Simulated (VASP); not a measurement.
Here is a VASP 6.6.1 calculation.

File INCAR:

```
ALGO     = Normal         # electronic algorithm
EDIFF    = 1E-7           # SCF threshold, eV
ENCUT    = 520            # plane-wave cutoff, eV
GGA      = PE             # functional
ISIF     = 2              # what is computed and relaxed
ISMEAR   = -1             # smearing method
LASPH    = True           # aspherical terms in the spheres
LCHARG   = True           # write CHGCAR
LELF     = True           # ELF
LREAL    = False          # projectors in reciprocal space
LVHAR    = True         
LWAVE    = False          # write WAVECAR
NBANDS   = 36             # bands
NELM     = 80             # most SCF steps
PREC     = Accurate       # precision mode
SIGMA    = 0.05           # smearing width, eV
```

KPOINTS

```
k-points
0
Gamma
  7 7 4
```

The input POSCAR:

```
MgCuGe
1.0
    4.0053020000      0.0000000000      0.0000000000
    0.0000000000      4.0053020000      0.0000000000
    0.0000000000      0.0000000000      6.3947530000
Ge Cu Mg
2 2 2
Direct
    0.4959500000      0.0061650000      0.3232570000
    0.0148710000      0.5039510000      0.6755950000
    0.5037140000      0.0119110000      0.6976240000
   -0.0093670000      0.5003450000      0.2978100000
    0.5169700000      0.4850640000     -0.0028390000
   -0.0042900000      0.0131790000      0.0003960000
```

Potentials or basis: VASP PAW PBE potentials, release 64 (Ge_d, Cu, Mg).

Run with:

```sh
$ cat potpaw_PBE.64/Ge_d/POTCAR potpaw_PBE.64/Cu/POTCAR potpaw_PBE.64/Mg/POTCAR > POTCAR
$ mpirun -np 1 vasp_std > vasp.out
```

(1) Predict the largest force.

(2) What does it give for the pressure?

## Answers

(1) 0.819 eV/Å.

(2) 0.7 GPa.

The PBE single point behind this (6 atoms in its input) took 4.4 min of wall time on one MPI rank of Intel Xeon 6975P-C (Granite Rapids). The host was shared, so the time is rough.
